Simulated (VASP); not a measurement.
Energy against volume of Cu3Au (L1_2). Method: SCAN meta-GGA, VASP's PBE PAW potentials (set 64) (plane waves; VASP).

| V (Å³/atom) | E (eV/atom) |
|---|---|
| 11.994 | -28.70730 |
| 12.377 | -28.73231 |
| 12.760 | -28.74122 |
| 13.142 | -28.73871 |
| 13.525 | -28.72543 |

**Question.** Fit a third-order Birch-Murnaghan equation of state.

**Answer.** 
```json
{
  "volume_per_atom": "12.85 Å^3/atom",
  "bulk_modulus": "166 GPa",
  "pressure_derivative_of_the_bulk_modulus": "6.26",
  "lattice_constant_a": "3.718 Å"
}
```

Measured: a 3.750 Å (computed value off by -0.9 %), as given by Niraj K. Nepal et al., Physical Review B (2019), arXiv:1905.09348. The calculation is for a static lattice, while the measured a holds thermal and zero-point effects, which are part of the difference.

The compound is Cu3Au in the L1_2 structure. It was relaxed first.
